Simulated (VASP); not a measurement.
# BaMg2As2 (P-3m1) in VASP: settings compared

Aim: see how the results for BaMg2As2 move with the level of theory and the settings. Levels: r2SCAN, LDA. Tasks: single point.

Program: VASP 6.6.1. These are calculated values, not measurements. Logs are shortened: lines on timing, memory, paths and dates and some standing lists are left out, and cuts for length are marked.

### 1 The cell of the first run

Symmetry: P-3m1, No. 164, trigonal system. Conventional cell: a = 4.511 Å, b = 4.511 Å, c = 7.766 Å, α = 90.00°, β = 90.00°, γ = 120.00°. Ba (site symmetry -3m) is surrounded by 6 As at 3.35 Å. Around Mg (site symmetry 3m) lie 4 As at 2.73 Å. Around As (site symmetry 3m) lie 4 Mg at 2.73 Å.

The cell comes from a database or a generator and needn't be the stable form of this composition.

### 2 Single point, r2SCAN

The input, POSCAR:

```
BaMg2As2
1.0
    4.5110830347      0.0000000000      0.0000000000
   -2.2555415173      3.9067125066      0.0000000000
    0.0000000000      0.0000000000      7.7657747386
Ba Mg As
1 2 2
Direct
    0.0000000000      0.0000000000      0.0000000000
    0.6666666667      0.3333333333      0.3769669036
    0.3333333333      0.6666666667      0.6230330964
    0.6666666667      0.3333333333      0.7279577918
    0.3333333333      0.6666666667      0.2720422082
```

The input, INCAR.step1:

```
ALGO     = Normal         # electronic algorithm
EDIFF    = 1E-4           # SCF threshold, eV
ENCUT    = 520            # plane-wave cutoff, eV
GGA      = PE             # functional
ISMEAR   = -5             # smearing method
LASPH    = True           # aspherical terms in the spheres
LCHARG   = False          # write CHGCAR
LREAL    = False          # projectors in reciprocal space
LWAVE    = True           # write WAVECAR
NBANDS   = 20             # bands
NELM     = 100            # most SCF steps
PREC     = Accurate       # precision mode
SIGMA    = 0.02           # smearing width, eV
```

The input, INCAR.step2:

```
ALGO     = Normal         # electronic algorithm
EDIFF    = 1E-6           # SCF threshold, eV
ENCUT    = 520            # plane-wave cutoff, eV
ISIF     = 2              # what is computed and relaxed
ISMEAR   = 0              # smearing method
ISTART   = 1            
LASPH    = True           # aspherical terms in the spheres
LCHARG   = False          # write CHGCAR
LMIXTAU  = True         
LORBIT   = 11             # projections on sites
LREAL    = False          # projectors in reciprocal space
LWAVE    = False          # write WAVECAR
METAGGA  = R2SCAN         # meta-GGA
NBANDS   = 20             # bands
NELM     = 100            # most SCF steps
PREC     = Accurate       # precision mode
SIGMA    = 0.02           # smearing width, eV
```

The input, KPOINTS:

```
k-points
0
Gamma
  9 9 4
```

Potentials or basis: VASP PAW PBE potentials, release 64 (Ba_sv, Mg, As).

On the command line:

```console
cat potpaw_PBE.64/Ba_sv/POTCAR potpaw_PBE.64/Mg/POTCAR potpaw_PBE.64/As/POTCAR > POTCAR
cp INCAR.step1 INCAR
mpirun -np 1 vasp_std > vasp.out
cp INCAR.step2 INCAR
mpirun -np 1 vasp_std > vasp.out
```

OUTCAR:

```text
EDIFF = 1E-6
   ENCUT = 520
   ISIF = 2
   ISMEAR = 0
   ISTART = 1
   LASPH = True
   LORBIT = 11
   LREAL = False
   METAGGA = R2SCAN
   NELM = 100
   PREC = Accurate

 ion  position               nearest neighbor table
   1  0.000  0.000  0.000-   4 3.35   5 3.35   5 3.35   4 3.35   4 3.35   5 3.35   2 3.92   3 3.92
                             3 3.92   2 3.92   3 3.92   2 3.92
   2  0.667  0.333  0.377-   4 2.73   5 2.73   5 2.73   5 2.73   3 3.23   3 3.23   3 3.23   1 3.92
                             1 3.92   1 3.92
   3  0.333  0.667  0.623-   5 2.73   4 2.73   4 2.73   4 2.73   2 3.23   2 3.23   2 3.23   1 3.92
                             1 3.92   1 3.92
   4  0.667  0.333  0.728-   2 2.73   3 2.73   3 2.73   3 2.73   1 3.35   1 3.35   1 3.35
   5  0.333  0.667  0.272-   3 2.73   2 2.73   2 2.73   2 2.73   1 3.35   1 3.35   1 3.35

  LATTYP: Found a hexagonal cell.
 ALAT       =     4.5110830347
 C/A-ratio  =     1.7214878731

  Lattice vectors:

 A1 = (   4.5110830347,   0.0000000000,   0.0000000000)
 A2 = (  -2.2555415173,   3.9067125066,   0.0000000000)
 A3 = (   0.0000000000,   0.0000000000,   7.7657747386)

Analysis of symmetry for initial positions (statically):
=====================================================================
 Subroutine PRICEL returns:
 Original cell was already a primitive cell.

 Routine SETGRP: Setting up the symmetry group for a
 hexagonal supercell.

 Subroutine GETGRP returns: Found 12 space group operations
 (whereof 12 operations were pure point group operations)
 out of a pool of 24 trial point group operations.

The static configuration has the point symmetry D_3d.

Analysis of symmetry for dynamics (positions and initial velocities):
=====================================================================
 Subroutine PRICEL returns:
 Original cell was already a primitive cell.

 Routine SETGRP: Setting up the symmetry group for a
 hexagonal supercell.

 Subroutine GETGRP returns: Found 12 space group operations
 (whereof 12 operations were pure point group operations)
 out of a pool of 24 trial point group operations.

The dynamic configuration has the point symmetry D_3d.

 Subroutine INISYM returns: Found 12 space group operations
 (whereof 12 operations are pure point group operations),
 and found     1 'primitive' translations

----------------------------------------------------------------------------------------

                                     Primitive cell

  volume of cell :     136.8602

  direct lattice vectors                    reciprocal lattice vectors
     4.511083035  0.000000000  0.000000000     0.221676257  0.127984846  0.000000000
    -2.255541517  3.906712507  0.000000000     0.000000000  0.255969693  0.000000000
     0.000000000  0.000000000  7.765774739     0.000000000  0.000000000  0.128770153

  length of vectors
     4.511083035  4.511083035  7.765774739     0.255969693  0.255969693  0.128770153

  position of ions in fractional coordinates (direct lattice)
     0.000000000  0.000000000  0.000000000
     0.666666667  0.333333333  0.376966904
     0.333333333  0.666666667  0.623033096
     0.666666667  0.333333333  0.727957792
     0.333333333  0.666666667  0.272042208

  ion indices of the primitive-cell ions
   primitive index   ion index
                 1           1
                 2           2
                 3           3
                 4           4
                 5           5

----------------------------------------------------------------------------------------

 KPOINTS: k-points

Automatic generation of k-mesh.
 Grid dimensions read from file:
 generate k-points for:    9    9    4

 Generating k-lattice:

  Cartesian coordinates                     Fractional coordinates (reciprocal lattice)
     0.024630695  0.014220538  0.000000000     0.111111111  0.000000000  0.000000000
     0.000000000  0.028441077  0.000000000     0.000000000  0.111111111  0.000000000
     0.000000000  0.000000000  0.032192538     0.000000000  0.000000000  0.250000000

  Length of vectors
     0.028441077  0.028441077  0.032192538

  Shift w.r.t. Gamma in fractional coordinates (k-lattice)
     0.000000000  0.000000000  0.000000000

 Subroutine IBZKPT returns following result:
 ===========================================

 Found     43 irreducible k-points:

 Following reciprocal coordinates:
            Coordinates               Weight
  0.000000  0.000000  0.000000      1.000000
  0.111111  0.000000  0.000000      6.000000
  0.222222  0.000000  0.000000      6.000000
  0.333333  0.000000  0.000000      6.000000
  0.444444  0.000000  0.000000      6.000000
  0.111111  0.111111  0.000000      6.000000
[... 16 lines left out ...]
  0.222222  0.111111  0.250000     12.000000
 -0.111111  0.333333  0.250000     12.000000
 [... further k-points ...]
   k-points           NKPTS =     43   k-points in BZ     NKDIM =     43   number of bands    NBANDS=     20
   number of dos      NEDOS =    301   number of ions     NIONS =      5
   total plane-waves  NPLWV =  77760
   dimension x,y,z NGX =    36 NGY =   36 NGZ =   60
   dimension x,y,z NGXF=    72 NGYF=   72 NGZF=  120
   ions per type =               1   2   2
   NGX,Y,Z   is equivalent  to a cutoff of  13.27, 13.27, 12.84 a.u.
   NGXF,Y,Z  is equivalent  to a cutoff of  26.53, 26.53, 25.69 a.u.
 SYSTEM =  unknown system
   PREC   = accura    normal or accurate (medium, high low for compatibility)
   ISTART =      1    job   : 0-new  1-cont  2-samecut
   ICHARG =      0    charge: 1-file 2-atom 10-const
   ISPIN  =      1    spin polarized calculation?
   LNONCOLLINEAR =      F non collinear calculations
   LSORBIT =      F    spin-orbit coupling
   LASPH  =      T    aspherical Exc in radial PAW
   ENCUT  =  520.0 eV  38.22 Ry    6.18 a.u.   8.39  8.39 14.44*2*pi/ulx,y,z
   NELM   =    100;   NELMIN=  2; NELMDL=  0     # of ELM steps
   EDIFF  = 0.1E-05   stopping-criterion for ELM
   LREAL  =      F    real-space projection
   EDIFFG = 0.1E-04   stopping-criterion for IOM
   NSW    =      0    number of steps for IOM
   IBRION =     -1    ionic relax: 0-MD 1-quasi-New 2-CG
   NFREE  =      0    steps in history (QN), initial steepest desc. (CG)
   ISIF   =      2    stress and relaxation
   ISYM   =      2    0-nonsym 1-usesym 2-fastsym
   POTIM  = 0.5000    time-step for ionic-motion
   TEBEG  =    0.0;   TEEND  =   0.0 temperature during run
   PSTRESS=    0.0 pullay stress
   NELECT =      24.0000    total number of electrons
   NUPDOWN=      -1.0000    fix difference up-down
   EMIN   =  10.00;   EMAX   =-10.00  energy-range for DOS
   EFERMI =   0.00;   METHOD = LEGACY
   ISMEAR =     0;   SIGMA  =   0.02  broadening in eV -4-tet -1-fermi 0-gaus
   EFERMI_NEDOS =   21; number of points for ismear=-14 and -15
   IALGO  =     38    algorithm
   IMIX   =      4    mixing-type and parameters
     AMIX     =   0.40;   BMIX     =  1.00
     AMIX_MAG =   1.60;   BMIX_MAG =  1.00
  volume/ion in A,a.u.               =      27.37       184.72
  Fermi-wavevector in a.u.,A,eV,Ry     =   0.916332  1.731617 11.424329  0.839664
  Thomas-Fermi vector in A             =   2.041175
   LORBIT       =     11    0 simple, 1 ext, 2 COOP (PROOUT), +10 PAW based schemes
   METAGGA = R2SCAN    functional components
   LHFCALC =     F    Hartree Fock is set to
   AEXX    =    0.0000 exact exchange contribution
   IVDW    =     0    specifies the selected vdW correction
   LEPSILON=     F    determine dielectric tensor
   LRPA    =     F    only Hartree local field effects (RPA)
 non-spin polarized calculation
 Gauss-broadening in eV      SIGMA  =   0.02
  energy-cutoff  :      520.00
  volume of cell :      136.86
 maximum number of plane-waves:      3719
 NGX is ok and might be reduce to    36
   NGX = 17   NGY = 17   NGZ = 29

 number of electron      24.0000001 magnetization

 Free energy of the ion-electron system (eV)
  ---------------------------------------------------
  ext. energy  EPLUGINS =         0.00000000
  ---------------------------------------------------
  free energy    TOTEN  =       -69.83038243 eV

  energy without entropy =      -69.83038243  energy(sigma->0) =      -69.83038243

 E-fermi :   2.3372     XC(G=0):  -9.0882

 val. band max:        2.1876829805   @ k =   0.0000   0.0000   0.0000
 cond. band min:       3.6485613176   @ k =   0.4444   0.0000   0.0000
 fundamental gap:      1.4608783371
 Fermi energy:         2.3372468296

 k-point     1 :       0.0000    0.0000    0.0000
  band No.  band energies     occupation
      1     -25.9596      2.00000
      2     -11.0315      2.00000
      3     -10.6494      2.00000
      4     -10.6494      2.00000
      5      -8.2570      2.00000
      6      -7.1818      2.00000
[... 12 lines left out ...]
     19       6.2551      0.00000
     20       7.5743      0.00000

 k-point     2 :       0.1111    0.0000    0.0000
  band No.  band energies     occupation
      1     -25.9562      2.00000
      2     -11.0050      2.00000
      3     -10.7178      2.00000
      4     -10.6604      2.00000
      5      -8.1644      2.00000
      6      -7.1985      2.00000
[... 12 lines left out ...]
     19       6.6800      0.00000
     20       7.3543      0.00000

 k-point     3 :       0.2222    0.0000    0.0000
  band No.  band energies     occupation
      1     -25.9476      2.00000
      2     -10.9418      2.00000
      3     -10.8711      2.00000
      4     -10.6879      2.00000
      5      -7.9324      2.00000
      6      -7.2424      2.00000
[... 12 lines left out ...]
     19       7.1116      0.00000
     20       8.2245      0.00000

 k-point     4 :       0.3333    0.0000    0.0000
  band No.  band energies     occupation
      1     -25.9378      2.00000
      2     -11.0474      2.00000
      3     -10.8458      2.00000
      4     -10.7188      2.00000
      5      -7.6640      2.00000
      6      -7.2941      2.00000
[... 12 lines left out ...]
     19       7.7254      0.00000
     20       8.6801      0.00000

 k-point     5 :       0.4444    0.0000    0.0000
  band No.  band energies     occupation
      1     -25.9314      2.00000
      2     -11.1454      2.00000
      3     -10.7898      2.00000
      4     -10.7388      2.00000
      5      -7.4875      2.00000
      6      -7.3216      2.00000
[... 12 lines left out ...]
     19       8.1398      0.00000
     20       8.3489      0.00000
[... 353 lines left out ...]
      6      -7.1622      2.00000
[... 12 lines left out ...]
     19       8.0359      0.00000
     20       9.2547      0.00000

 k-point    22 :       0.1111    0.1111    0.2500
  band No.  band energies     occupation
      1     -25.9502      2.00000
      2     -10.9659      2.00000
      3     -10.8234      2.00000
      4     -10.6848      2.00000
      5      -7.9030      2.00000
      6      -7.3359      2.00000
[... 12 lines left out ...]
     19       7.5031      0.00000
     20       7.7887      0.00000

 k-point    23 :       0.2222    0.1111    0.2500
  band No.  band energies     occupation
      1     -25.9410      2.00000
      2     -10.9744      2.00000
      3     -10.8832      2.00000
      4     -10.7261      2.00000
      5      -7.6790      2.00000
      6      -7.3512      2.00000
[... 12 lines left out ...]
     19       7.7856      0.00000
     20       8.2461      0.00000

 k-point    24 :      -0.1111    0.3333    0.2500
  band No.  band energies     occupation
      1     -25.9410      2.00000
      2     -10.9713      2.00000
      3     -10.8856      2.00000
      4     -10.7260      2.00000
      5      -7.7498      2.00000
      6      -7.2661      2.00000
[... 12 lines left out ...]
     19       7.6070      0.00000
     20       8.3084      0.00000

 [... further k-points ...]
[... 5 lines left out ...]
  --------------------------------------------------------------------------------------
  -------------------------------------------------------------------------------------
  Total       -0.4895707     -0.4895707     -0.3914289     -0.0000000      0.0000000     -0.0000000
  in kB       -5.7312440     -5.7312440     -4.5823302     -0.0000000      0.0000000     -0.0000000
  external PRESSURE =      -5.3482727 kB  Pullay stress =       0.0000000 kB

 VOLUME and BASIS-vectors are now :
 -----------------------------------------------------------------------------
  energy-cutoff  :      520.00
  volume of cell :      136.86
      direct lattice vectors                 reciprocal lattice vectors
     4.511083035  0.000000000  0.000000000     0.221676257  0.127984846  0.000000000
    -2.255541517  3.906712507  0.000000000     0.000000000  0.255969693  0.000000000
     0.000000000  0.000000000  7.765774739     0.000000000  0.000000000  0.128770153

 POSITION                                       TOTAL-FORCE (eV/Angst)
 -----------------------------------------------------------------------------------
      0.00000      0.00000      0.00000         0.000000      0.000000      0.000000
      2.25554      1.30224      2.92744        -0.000000      0.000000      0.036660
     -0.00000      2.60448      4.83833        -0.000000     -0.000000     -0.036660
      2.25554      1.30224      5.65316        -0.000000      0.000000     -0.208988
     -0.00000      2.60448      2.11262         0.000000     -0.000000      0.208988
 -----------------------------------------------------------------------------------
    total drift:                               -0.000000     -0.000000     -0.000000

  FREE ENERGIE OF THE ION-ELECTRON SYSTEM (eV)
  ---------------------------------------------------
  free  energy   TOTEN  =       -69.8303824269 eV

  energy  without entropy=      -69.8303824269  energy(sigma->0) =      -69.83038243

 total charge

# of ion       s       p       d       tot
------------------------------------------
    1        2.024   5.622   0.286   7.931
    2        0.162   0.132   0.023   0.317
    3        0.162   0.132   0.023   0.317
    4        1.195   1.671   0.007   2.873
    5        1.195   1.671   0.007   2.873
--------------------------------------------------
tot          4.737   9.227   0.346  14.310
```

It took 3.3 min on 1 thread of Intel Xeon 6975P-C (Granite Rapids), shared host; peak memory 0.38 GiB.

What came out:

```
Free energy                                           : -69.8304 eV
Pressure                                              : -0.5 GPa
Largest force                                         : 0.209 eV/Å
Band gap on the k mesh                                : 1.46 eV, indirect (least direct gap 1.93 eV)
Valence electrons inside the program's atomic spheres : Ba 7.93; Mg 0.32; As 2.87
```

Forces on the atoms (eV/Å):
```
Ba   0.000  0.000  0.000
Mg   0.000  0.000  0.037
Mg   0.000  0.000 -0.037
As   0.000  0.000 -0.209
As   0.000  0.000  0.209
```

Caveat: the PAW data sets were made with another functional, which shifts forces and pressure a little; spin-orbit coupling is left out, which moves the levels of the heavy elements; an odd mesh through Γ misses points on the zone boundary, where band edges often lie.

### 3 Single point, LDA

The input, INCAR:

```
SYSTEM = BaMg2As2
  ALGO = Normal
  EDIFF = 1E-6
  ENCUT = 520
  ISIF = 2
  ISMEAR = 0
  LASPH = .True.
  LCHARG = .False.
  LREAL = .False.
  LWAVE = .False.
  NBANDS = 20
  NELM = 100
  PREC = Accurate
  SIGMA = 0.02
```

The input, KPOINTS:

```
k-points
0
Gamma
  9 9 4
  0 0 0
```

POSCAR is that of step 2.

Potentials or basis: VASP PAW LDA potentials, release 64 (Ba_sv, Mg, As).

On the command line:

```console
cat potpaw_LDA.64/Ba_sv/POTCAR potpaw_LDA.64/Mg/POTCAR potpaw_LDA.64/As/POTCAR > POTCAR
mpirun -np 1 vasp_std > vasp.out
```

OUTCAR:

```text
SYSTEM = BaMg2As2
   EDIFF = 1E-6
   ENCUT = 520
   ISIF = 2
   ISMEAR = 0
   LASPH = .True.
   LREAL = .False.
   NELM = 100
   PREC = Accurate

 ion  position               nearest neighbor table
   1  0.000  0.000  0.000-   4 3.35   5 3.35   5 3.35   4 3.35   4 3.35   5 3.35   2 3.92   3 3.92
                             3 3.92   2 3.92   3 3.92   2 3.92
   2  0.667  0.333  0.377-   4 2.73   5 2.73   5 2.73   5 2.73   3 3.23   3 3.23   3 3.23   1 3.92
                             1 3.92   1 3.92
   3  0.333  0.667  0.623-   5 2.73   4 2.73   4 2.73   4 2.73   2 3.23   2 3.23   2 3.23   1 3.92
                             1 3.92   1 3.92
   4  0.667  0.333  0.728-   2 2.73   3 2.73   3 2.73   3 2.73   1 3.35   1 3.35   1 3.35
[... 761 lines left out ...]
  Total       -2.4518054     -2.4518054     -2.6718944     -0.0000000      0.0000000      0.0000000
  in kB      -28.7024862    -28.7024862    -31.2789967     -0.0000000      0.0000000      0.0000000
  external PRESSURE =     -29.5613231 kB  Pullay stress =       0.0000000 kB

 VOLUME and BASIS-vectors are now :
 -----------------------------------------------------------------------------
  energy-cutoff  :      520.00
  volume of cell :      136.86
      direct lattice vectors                 reciprocal lattice vectors
     4.511083035  0.000000000  0.000000000     0.221676257  0.127984846  0.000000000
    -2.255541517  3.906712507  0.000000000     0.000000000  0.255969693  0.000000000
     0.000000000  0.000000000  7.765774739     0.000000000  0.000000000  0.128770153

 POSITION                                       TOTAL-FORCE (eV/Angst)
 -----------------------------------------------------------------------------------
      0.00000      0.00000      0.00000         0.000000      0.000000      0.000000
      2.25554      1.30224      2.92744         0.000000     -0.000000     -0.010029
     -0.00000      2.60448      4.83833         0.000000      0.000000      0.010029
      2.25554      1.30224      5.65316        -0.000000      0.000000     -0.078832
     -0.00000      2.60448      2.11262         0.000000      0.000000      0.078832
 -----------------------------------------------------------------------------------
    total drift:                               -0.000000     -0.000000     -0.000000

  FREE ENERGIE OF THE ION-ELECTRON SYSTEM (eV)
  ---------------------------------------------------
  free  energy   TOTEN  =       -21.5007273168 eV

  energy  without entropy=      -21.5007273168  energy(sigma->0) =      -21.50072732
```

stdout:

```text
POSCAR found type information on POSCAR BaMgAs
 POSCAR found :  3 types and       5 ions
 scaLAPACK will be used
 LDA part: xc-table for (Slater(with rela. corr.)+CA(PZ))
 , standard interpolation
 POSCAR, INCAR and KPOINTS ok, starting setup
 FFT: planning ... GRIDC
 FFT: planning ... GRID_SOFT
 FFT: planning ... GRID
 WAVECAR not read
 entering main loop
```

Wall time 45 s (1 thread of Intel Xeon 6975P-C (Granite Rapids), shared host); peak memory 0.31 GiB.

What came out:

```yaml
Free_energy: -21.5007 eV
Pressure: -3.0 GPa
Largest_force: 0.079 eV/Å
Band_gap_on_the_k_mesh: 1.03 eV, indirect (least direct gap 1.21 eV)
```

Forces on the atoms (eV/Å):
```
Ba   0.000  0.000  0.000
Mg   0.000  0.000 -0.010
Mg   0.000  0.000  0.010
As   0.000  0.000 -0.079
As   0.000  0.000  0.079
```

Caveat: spin-orbit coupling is left out, which moves the levels of the heavy elements; an odd mesh through Γ misses points on the zone boundary, where band edges often lie.
